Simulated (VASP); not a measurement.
# Zn8B3H3O14 (R32) in VASP: electric field gradients with r2SCAN

Aim: the electric field gradients of Zn8B3H3O14 with r2SCAN.

Everything below comes from runs of VASP 6.6.1. Logs are shortened: lines on timing, memory, paths and dates and some standing lists are left out, and cuts for length are marked.

### Step 1. The cell of the first run

It takes space group R32 (No. 155, trigonal). Conventional cell: a = 8.239 Å, b = 8.239 Å, c = 17.876 Å, α = 90.00°, β = 90.00°, γ = 120.00°. Within 2.6 Å of Zn (site symmetry 3) lie 4 O at 2.00 to 2.01 Å. Zn (site symmetry 1) has 4 O at 1.96 to 2.00 Å and 1 H at 2.57 Å within 2.6 Å. Within 1.8 Å of B (site symmetry 2) lie 3 O at 1.38 to 1.40 Å. H (site symmetry 2) has 1 O at 0.97 Å within 1.3 Å. O (site symmetry 2) has 1 H at 0.97 Å within 1.3 Å. Within 2.6 Å of O (site symmetry 3) lie 4 Zn at 1.98 to 2.00 Å. O (site symmetry 1) has 1 B at 1.38 Å within 1.8 Å. O (site symmetry 2) has 1 B at 1.40 Å within 1.9 Å.

### Step 2. Electric field gradients, r2SCAN

POSCAR reads:

```
Zn8B3H3O14
1.0
    4.1193828951      2.3783268234      5.9585265881
   -4.1193828951      2.3783268234      5.9585265881
    0.0000000000     -4.7566536468      5.9585265881
Zn B H O
8 3 3 14
Direct
    0.4082260000      0.4082260000      0.4082260000
    0.5173200000      0.9557450000      0.7706570000
    0.7706570000      0.5173200000      0.9557450000
    0.4826800000      0.2293430000      0.0442550000
    0.9557450000      0.7706570000      0.5173200000
    0.2293430000      0.0442550000      0.4826800000
    0.5917740000      0.5917740000      0.5917740000
    0.0442550000      0.4826800000      0.2293430000
    0.7981090000      0.2018910000      0.5000000000
    0.2018910000      0.5000000000      0.7981090000
    0.5000000000      0.7981090000      0.2018910000
    0.0000000000      0.8602805000      0.1397195000
    0.8602805000      0.1397195000      0.0000000000
    0.1397195000      0.0000000000      0.8602805000
    0.7431220000      0.2568780000      0.0000000000
    0.7035010000      0.7035010000      0.7035010000
    0.0000000000      0.7431220000      0.2568780000
    0.4577500000      0.8185410000      0.3885820000
    0.3885820000      0.4577500000      0.8185410000
    0.0323110000      0.5000000000      0.9676890000
    0.5422500000      0.6114180000      0.1814590000
    0.2568780000      0.0000000000      0.7431220000
    0.1814590000      0.5422500000      0.6114180000
    0.8185410000      0.3885820000      0.4577500000
    0.9676890000      0.0323110000      0.5000000000
    0.2964990000      0.2964990000      0.2964990000
    0.6114180000      0.1814590000      0.5422500000
    0.5000000000      0.9676890000      0.0323110000
```

INCAR.step1 reads:

```
PREC     = Accurate       # precision mode
ENCUT    = 520            # plane-wave cutoff, eV
ISMEAR   = -1             # smearing method
SIGMA    = 0.02           # smearing width, eV
LREAL    = Auto         
LASPH    = T              # aspherical terms in the spheres
NELM     = 100            # most SCF steps
NBANDS   = 116            # bands
GGA      = PE             # functional
ALGO     = Normal         # electronic algorithm
EDIFF    = 1E-4           # SCF threshold, eV
LWAVE    = T              # write WAVECAR
LCHARG   = F              # write CHGCAR
LUSENCCL = F
```

INCAR.step2 reads:

```
PREC     = Accurate       # precision mode
ENCUT    = 520            # plane-wave cutoff, eV
EDIFF    = 1E-8           # SCF threshold, eV
ISMEAR   = -1             # smearing method
SIGMA    = 0.02           # smearing width, eV
LREAL    = Auto         
LASPH    = T              # aspherical terms in the spheres
NELM     = 100            # most SCF steps
ALGO     = Normal         # electronic algorithm
ISIF     = 2              # what is computed and relaxed
LWAVE    = F              # write WAVECAR
LCHARG   = F              # write CHGCAR
METAGGA  = R2SCAN         # meta-GGA
LMIXTAU  = T            
LEFG     = T            
NBANDS   = 116            # bands
ISTART   = 1            
LUSENCCL = F
```

KPOINTS reads:

```
regular mesh
0
Gamma
  3 3 3
```

Potentials or basis: VASP PAW PBE potentials, release 64 (Zn, B, H, O).

Launch:

```sh
$ cat potpaw_PBE.64/Zn/POTCAR potpaw_PBE.64/B/POTCAR potpaw_PBE.64/H/POTCAR potpaw_PBE.64/O/POTCAR > POTCAR
$ cp INCAR.step1 INCAR
$ mpirun -np 1 vasp_std > vasp.out
$ cp INCAR.step2 INCAR
$ mpirun -np 1 vasp_std > vasp.out
```

OUTCAR:

```text
PREC = Accurate
   ENCUT = 520
   EDIFF = 1E-8
   ISMEAR = -1
   LREAL = Auto
   LASPH = T
   NELM = 100
   ISIF = 2
   METAGGA = R2SCAN
   ISTART = 1

 ion  position               nearest neighbor table
   1  0.408  0.408  0.408-  26 2.00  27 2.01  23 2.01  21 2.01
   2  0.517  0.956  0.771-  22 1.96  16 1.98  28 1.98  27 2.00
   3  0.771  0.517  0.956-  15 1.96  16 1.98  20 1.98  21 2.00
   4  0.483  0.229  0.044-  15 1.96  26 1.98  28 1.98  19 2.00
   5  0.956  0.771  0.517-  17 1.96  16 1.98  25 1.98  23 2.00
   6  0.229  0.044  0.483-  22 1.96  26 1.98  25 1.98  18 2.00
   7  0.592  0.592  0.592-  16 2.00  24 2.01  18 2.01  19 2.01
   8  0.044  0.483  0.229-  17 1.96  26 1.98  20 1.98  24 2.00
   9  0.798  0.202  0.500-  24 1.38  27 1.38  25 1.40
  10  0.202  0.500  0.798-  19 1.38  23 1.38  20 1.40
  11  0.500  0.798  0.202-  21 1.38  18 1.38  28 1.40
  12  0.000  0.860  0.140-  17 0.97
  13  0.860  0.140  0.000-  15 0.97
  14  0.140  0.000  0.860-  22 0.97
  15  0.743  0.257  0.000-  13 0.97   4 1.96   3 1.96
  16  0.704  0.704  0.704-   2 1.98   3 1.98   5 1.98   7 2.00
  17  0.000  0.743  0.257-  12 0.97   8 1.96   5 1.96
  18  0.458  0.819  0.389-  11 1.38   6 2.00   7 2.01
  19  0.389  0.458  0.819-  10 1.38   4 2.00   7 2.01
  20  0.032  0.500  0.968-  10 1.40   3 1.98   8 1.98
  21  0.542  0.611  0.181-  11 1.38   3 2.00   1 2.01
  22  0.257  0.000  0.743-  14 0.97   2 1.96   6 1.96
  23  0.181  0.542  0.611-  10 1.38   5 2.00   1 2.01
  24  0.819  0.389  0.458-   9 1.38   8 2.00   7 2.01
  25  0.968  0.032  0.500-   9 1.40   6 1.98   5 1.98
  26  0.296  0.296  0.296-   8 1.98   4 1.98   6 1.98   1 2.00
  27  0.611  0.181  0.542-   9 1.38   2 2.00   1 2.01
  28  0.500  0.968  0.032-  11 1.40   4 1.98   2 1.98

  LATTYP: Found a trigonal (rhomboedric) cell.
 ALAT       =     7.6242896729
 COS(alpha) =     0.4161577203

  Lattice vectors:

 A1 = (   4.1193828951,   2.3783268234,   5.9585265881)
 A2 = (  -4.1193828951,   2.3783268234,   5.9585265881)
 A3 = (   0.0000000000,  -4.7566536468,   5.9585265881)

Analysis of symmetry for initial positions (statically):
=====================================================================
 Subroutine PRICEL returns:
 Original cell was already a primitive cell.

 Routine SETGRP: Setting up the symmetry group for a
 trigonal (rhombohedral) supercell.

 Subroutine GETGRP returns: Found  6 space group operations
 (whereof  6 operations were pure point group operations)
 out of a pool of 12 trial point group operations.

The static configuration has the point symmetry D_3 .

Analysis of symmetry for dynamics (positions and initial velocities):
=====================================================================
 Subroutine PRICEL returns:
 Original cell was already a primitive cell.

 Routine SETGRP: Setting up the symmetry group for a
 trigonal (rhombohedral) supercell.

 Subroutine GETGRP returns: Found  6 space group operations
 (whereof  6 operations were pure point group operations)
 out of a pool of 12 trial point group operations.

The dynamic configuration has the point symmetry D_3 .

 Subroutine INISYM returns: Found  6 space group operations
 (whereof  6 operations are pure point group operations),
 and found     1 'primitive' translations

----------------------------------------------------------------------------------------

                                     Primitive cell

  volume of cell :     350.2626

  direct lattice vectors                    reciprocal lattice vectors
     4.119382895  2.378326823  5.958526588     0.121377404  0.070077277  0.055942241
    -4.119382895  2.378326823  5.958526588    -0.121377404  0.070077277  0.055942241
     0.000000000 -4.756653647  5.958526588     0.000000000 -0.140154553  0.055942241

  length of vectors
     7.624289673  7.624289673  7.624289673     0.150906704  0.150906704  0.150906704

  position of ions in fractional coordinates (direct lattice)
[... 117 lines left out ...]
   NFREE  =      0    steps in history (QN), initial steepest desc. (CG)
   ISIF   =      2    stress and relaxation
   ISYM   =      2    0-nonsym 1-usesym 2-fastsym
   POTIM  = 0.5000    time-step for ionic-motion
   TEBEG  =    0.0;   TEEND  =   0.0 temperature during run
   PSTRESS=    0.0 pullay stress
   NELECT =     192.0000    total number of electrons
   NUPDOWN=      -1.0000    fix difference up-down
   EMIN   =  10.00;   EMAX   =-10.00  energy-range for DOS
   EFERMI =   0.00;   METHOD = LEGACY
   ISMEAR =    -1;   SIGMA  =   0.02  broadening in eV -4-tet -1-fermi 0-gaus
   EFERMI_NEDOS =   21; number of points for ismear=-14 and -15
   IALGO  =     38    algorithm
   IMIX   =      4    mixing-type and parameters
     AMIX     =   0.40;   BMIX     =  1.00
     AMIX_MAG =   1.60;   BMIX_MAG =  1.00
  volume/ion in A,a.u.               =      12.51        84.42
  Fermi-wavevector in a.u.,A,eV,Ry     =   1.339812  2.531878 24.423778  1.795097
  Thomas-Fermi vector in A             =   2.468175
   LORBIT       =      0    0 simple, 1 ext, 2 COOP (PROOUT), +10 PAW based schemes
   METAGGA = R2SCAN    functional components
   LHFCALC =     F    Hartree Fock is set to
   AEXX    =    0.0000 exact exchange contribution
   IVDW    =     0    specifies the selected vdW correction
   LEPSILON=     F    determine dielectric tensor
   LRPA    =     F    only Hartree local field effects (RPA)
 non-spin polarized calculation
  energy-cutoff  :      520.00
  volume of cell :      350.26
 maximum number of plane-waves:      9511
 NGX is ok and might be reduce to    60
   NGX = 29   NGY = 29   NGZ = 29

 number of electron     192.0000024 magnetization

 Free energy of the ion-electron system (eV)
  ---------------------------------------------------
  ext. energy  EPLUGINS =         0.00000000
  ---------------------------------------------------
  free energy    TOTEN  =      -237.15881212 eV

  energy without entropy =     -237.15881212  energy(sigma->0) =     -237.15881212

 E-fermi :  -0.5489     XC(G=0):  -9.8754

 val. band max:       -1.0286668806   @ k =   0.3333   0.3333   0.0000
 cond. band min:       1.9158839483   @ k =   0.0000   0.0000   0.0000
 fundamental gap:      2.9445508289
 Fermi energy:        -0.5489041723

 k-point     1 :       0.0000    0.0000    0.0000
  band No.  band energies     occupation
      1     -20.8941      2.00000
      2     -20.6936      2.00000
      3     -20.6936      2.00000
      4     -20.3344      2.00000
      5     -20.2327      2.00000
      6     -20.2327      2.00000
[... 655 lines left out ...]
    107       7.2881      0.00000
    108       7.3321      0.00000
 [bands above 108 left out]

------------------------ aborting loop because EDIFF is reached ----------------------------------------

  FORCE on cell =-STRESS in cart. coord.  units (eV):
  Direction    XX          YY          ZZ          XY          YZ          ZX
  --------------------------------------------------------------------------------------
  -------------------------------------------------------------------------------------
  Total       -9.6689569     -9.6689569     -9.6701174      0.0000000      0.0000000      0.0000000
  in kB      -44.2279061    -44.2279061    -44.2332147      0.0000000      0.0000000      0.0000000
  external PRESSURE =     -44.2296756 kB  Pullay stress =       0.0000000 kB

 VOLUME and BASIS-vectors are now :
 -----------------------------------------------------------------------------
  energy-cutoff  :      520.00
  volume of cell :      350.26
      direct lattice vectors                 reciprocal lattice vectors
     4.119382895  2.378326823  5.958526588     0.121377404  0.070077277  0.055942241
    -4.119382895  2.378326823  5.958526588    -0.121377404  0.070077277  0.055942241
     0.000000000 -4.756653647  5.958526588     0.000000000 -0.140154553  0.055942241

 POSITION                                       TOTAL-FORCE (eV/Angst)
 -----------------------------------------------------------------------------------
      0.00000      0.00000      7.29728         0.000000      0.000000     -0.030565
     -1.80604     -0.16232     13.36928         0.027856      0.063798     -0.051361
      1.04359     -1.48292     13.36928        -0.069178     -0.007775     -0.051361
      1.04359      1.48292      4.50630        -0.069178      0.007775      0.051361
      0.76245      1.64524     13.36928         0.041322     -0.056023     -0.051361
      0.76245     -1.64524      4.50630         0.041322      0.056023      0.051361
[... 20 lines left out ...]
      1.77117     -0.69357      7.95539        -0.006480      0.019465      0.079928
     -1.92659      3.33695      8.93779         0.031634     -0.054791      0.000000
 -----------------------------------------------------------------------------------
    total drift:                               -0.000001     -0.000000      0.000000

  FREE ENERGIE OF THE ION-ELECTRON SYSTEM (eV)
  ---------------------------------------------------
  free  energy   TOTEN  =      -237.1588121176 eV

  energy  without entropy=     -237.1588121176  energy(sigma->0) =     -237.15881212

 Electric field gradients (V/A^2)
---------------------------------------------------------------------
 ion       V_xx      V_yy      V_zz      V_xy      V_xz      V_yz
---------------------------------------------------------------------
   1       5.952     5.952   -11.903    -0.000     0.000    -0.000
   2     -10.007    10.211    -0.204    -6.136     2.357     8.564
   3      -0.157     0.361    -0.204    11.823    -8.595    -2.241
   4      -0.157     0.361    -0.204   -11.823     8.595    -2.241
   5      10.471   -10.266    -0.204    -5.687     6.238    -6.323
   6      10.471   -10.266    -0.204     5.687    -6.238    -6.323
[... 20 lines left out ...]
  27     -14.589    24.991   -10.402    -6.031    58.866    23.749
  28     -18.826    28.947   -10.121   -41.372   -12.917    -7.458
---------------------------------------------------------------------

 Electric field gradients after diagonalization (V/A^2)
 (convention: |V_zz| > |V_xx| > |V_yy|)
----------------------------------------------------------------------
 ion       V_xx      V_yy      V_zz     asymmetry (V_yy - V_xx)/ V_zz
----------------------------------------------------------------------
   1       5.952     5.952   -11.903       0.000
   2     -13.605    -2.138    15.744       0.728
   3     -13.605    -2.138    15.744       0.728
   4     -13.605    -2.138    15.744       0.728
   5     -13.605    -2.138    15.744       0.728
   6     -13.605    -2.138    15.744       0.728
[... 20 lines left out ...]
  27      53.153    22.613   -75.765       0.403
  28     -48.508    -4.325    52.833       0.836
----------------------------------------------------------------------

           NMR quadrupolar parameters

 Cq : quadrupolar parameter    Cq=e*Q*V_zz/h
 eta: asymmetry parameters     (V_yy - V_xx)/ V_zz
 Q  : nuclear electric quadrupole moment in mb (millibarn)
----------------------------------------------------------------------
 ion       Cq(MHz)       eta       Q (mb)
----------------------------------------------------------------------
   1      -0.029       0.000       1.000
   2       0.038       0.728       1.000
   3       0.038       0.728       1.000
   4       0.038       0.728       1.000
   5       0.038       0.728       1.000
   6       0.038       0.728       1.000
[... 20 lines left out ...]
  27      -0.183       0.403       1.000
  28       0.128       0.836       1.000
----------------------------------------------------------------------
```

Wall time 2.9 min (1 × NVIDIA H100 80GB with 1 thread of Intel Xeon Platinum 8481C at 2.70GHz (Sapphire Rapids), shared host); peak memory 1.5 GiB.

What came out:

- Free energy: -237.1588 eV
- Pressure: -4.4 GPa
- Largest force: 0.431 eV/Å
- Band gap on the k mesh: 2.94 eV (least direct gap 3.05 eV)
- Largest electric field gradient by atom: Zn -11.9, +15.7 (each value once); B +34.0; H +46.8; O +139.2, +17.3, -75.8, +52.8 (each value once) V/Å²

Forces in eV/Å, atoms in the order of the input:
```
Zn   0.000  0.000 -0.031
Zn   0.028  0.064 -0.051
Zn  -0.069 -0.008 -0.051
Zn  -0.069  0.008  0.051
Zn   0.041 -0.056 -0.051
Zn   0.041  0.056  0.051
Zn   0.000  0.000  0.031
Zn   0.028 -0.064  0.051
B    0.004  0.000  0.000
B   -0.002 -0.004  0.000
B   -0.002  0.004  0.000
H    0.215 -0.373  0.000
H   -0.431  0.000  0.000
H    0.215  0.373  0.000
O    0.111  0.000  0.000
O    0.000  0.000  0.087
O   -0.055  0.096  0.000
O    0.020  0.004 -0.080
O   -0.014  0.015 -0.080
O    0.032  0.055  0.000
O   -0.014 -0.015  0.080
O   -0.055 -0.096  0.000
O    0.020 -0.004  0.080
O   -0.006 -0.019 -0.080
O   -0.063  0.000  0.000
O    0.000  0.000 -0.087
O   -0.006  0.019  0.080
O    0.032 -0.055  0.000
```

Levels at points of the mesh, in eV from the valence-band top:
```csv
k point,band 94,band 95,band 96,band 97,band 98,band 99
"(0.00, 0.00, 0.00)",-0.19,-0.11,-0.11,2.94,5.76,6.58
```

Electric field gradients, principal values (V/Å²):
```tsv
atom	least	middle	greatest (by size)
1 Zn	5.952	5.952	-11.903
2 Zn	-2.138	-13.605	15.744
3 Zn	-2.138	-13.605	15.744
4 Zn	-2.138	-13.605	15.744
5 Zn	-2.138	-13.605	15.744
6 Zn	-2.138	-13.605	15.744
7 Zn	5.952	5.952	-11.903
8 Zn	-2.138	-13.605	15.744
9 B	-15.765	-18.262	34.027
10 B	-15.765	-18.262	34.027
11 B	-15.765	-18.262	34.027
12 H	-22.025	-24.783	46.809
13 H	-22.025	-24.783	46.809
14 H	-22.025	-24.783	46.809
15 O	-13.184	-126.055	139.239
16 O	-8.641	-8.641	17.282
17 O	-13.184	-126.055	139.239
18 O	22.613	53.153	-75.765
19 O	22.613	53.153	-75.765
20 O	-4.325	-48.508	52.833
21 O	22.613	53.153	-75.765
22 O	-13.184	-126.055	139.239
23 O	22.613	53.153	-75.765
24 O	22.613	53.153	-75.765
25 O	-4.325	-48.508	52.833
26 O	-8.641	-8.641	17.282
27 O	22.613	53.153	-75.765
28 O	-4.325	-48.508	52.833
```

Caveat: the cell stands under tension; without QUAD_EFG the Cq values of the log hold for a quadrupole moment of 1 mb, not for the nuclei; the PAW data sets were made with another functional, which shifts forces and pressure a little. A k mesh can miss the band edges.
